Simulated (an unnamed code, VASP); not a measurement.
# YbB2 in VASP and in the unnamed code

```xyz
3
Lattice="3.1839 0.0000 0.0000 -1.5920 2.7574 0.0000 0.0000 0.0000 3.6553" Properties=species:S:1:pos:R:3 pbc="T T T"
Yb    0.0000    0.0000    0.0000
B     1.5920    0.9191    1.8277
B     0.0000    1.8383    1.8277
```

Change from the starting cell: volume scaled by 0.94.

Alike in both runs: task single point; functional PBE; k mesh 9 × 9 × 7; occupations fermi-dirac, width 0.05 eV; collinear spin, ferromagnetic start.

|  | VASP | unnamed code |
| --- | --- | --- |
| version | VASP 6.6.1 | unnamed code |
| potentials or method | VASP PAW PBE potentials, release 64 (Yb, B) | unnamed-code PAW |
| plane-wave cutoff (eV) | 520 | 420 |
| valence electrons in the cell | 30 | 30 |

```tsv
	VASP	unnamed code	unnamed code less VASP
gap on the k mesh at the Fermi level (eV)	none	none	-
pressure (GPa)	13.5	12.9	-0.61
largest component of the traceless stress (GPa)	5.62	5.45	-0.165
net moment per atom (μB)	0.00	0.00	0.000
```

A gap of «none» marks a metal or a gap that the smearing closes. With one functional, cell and mesh, what is left measures potentials, basis and numerics.

Caveats: spin-orbit coupling is left out, which moves the levels of the heavy elements; without U or exact exchange the f levels are misplaced, which can close gaps and shift moments and volumes; the starting moments weren't kept (unnamed code). The state reached can hang on the start; a lower one may exist.

Cost of the runs:

|  | VASP | unnamed code |
| --- | --- | --- |
| wall time | not given | 5.1 s |
| run on | 1 core | 2 threads |
| processor | Intel Xeon Platinum 8375C (Ice Lake) | Intel Xeon at 2.7 GHz |
| launch command | `mpirun -np 1 vasp_std > vasp.out` | `dft run input.yaml --threads 2 --pin off --max-ram 5120MiB --backend cpu --events-out ev --progress --plain --runs-dir out` |

Each time is that of a single run on a shared host, so it is rough. A time includes anything else that the run computed. The unnamed code was a development build. These times show the scale of the cost.
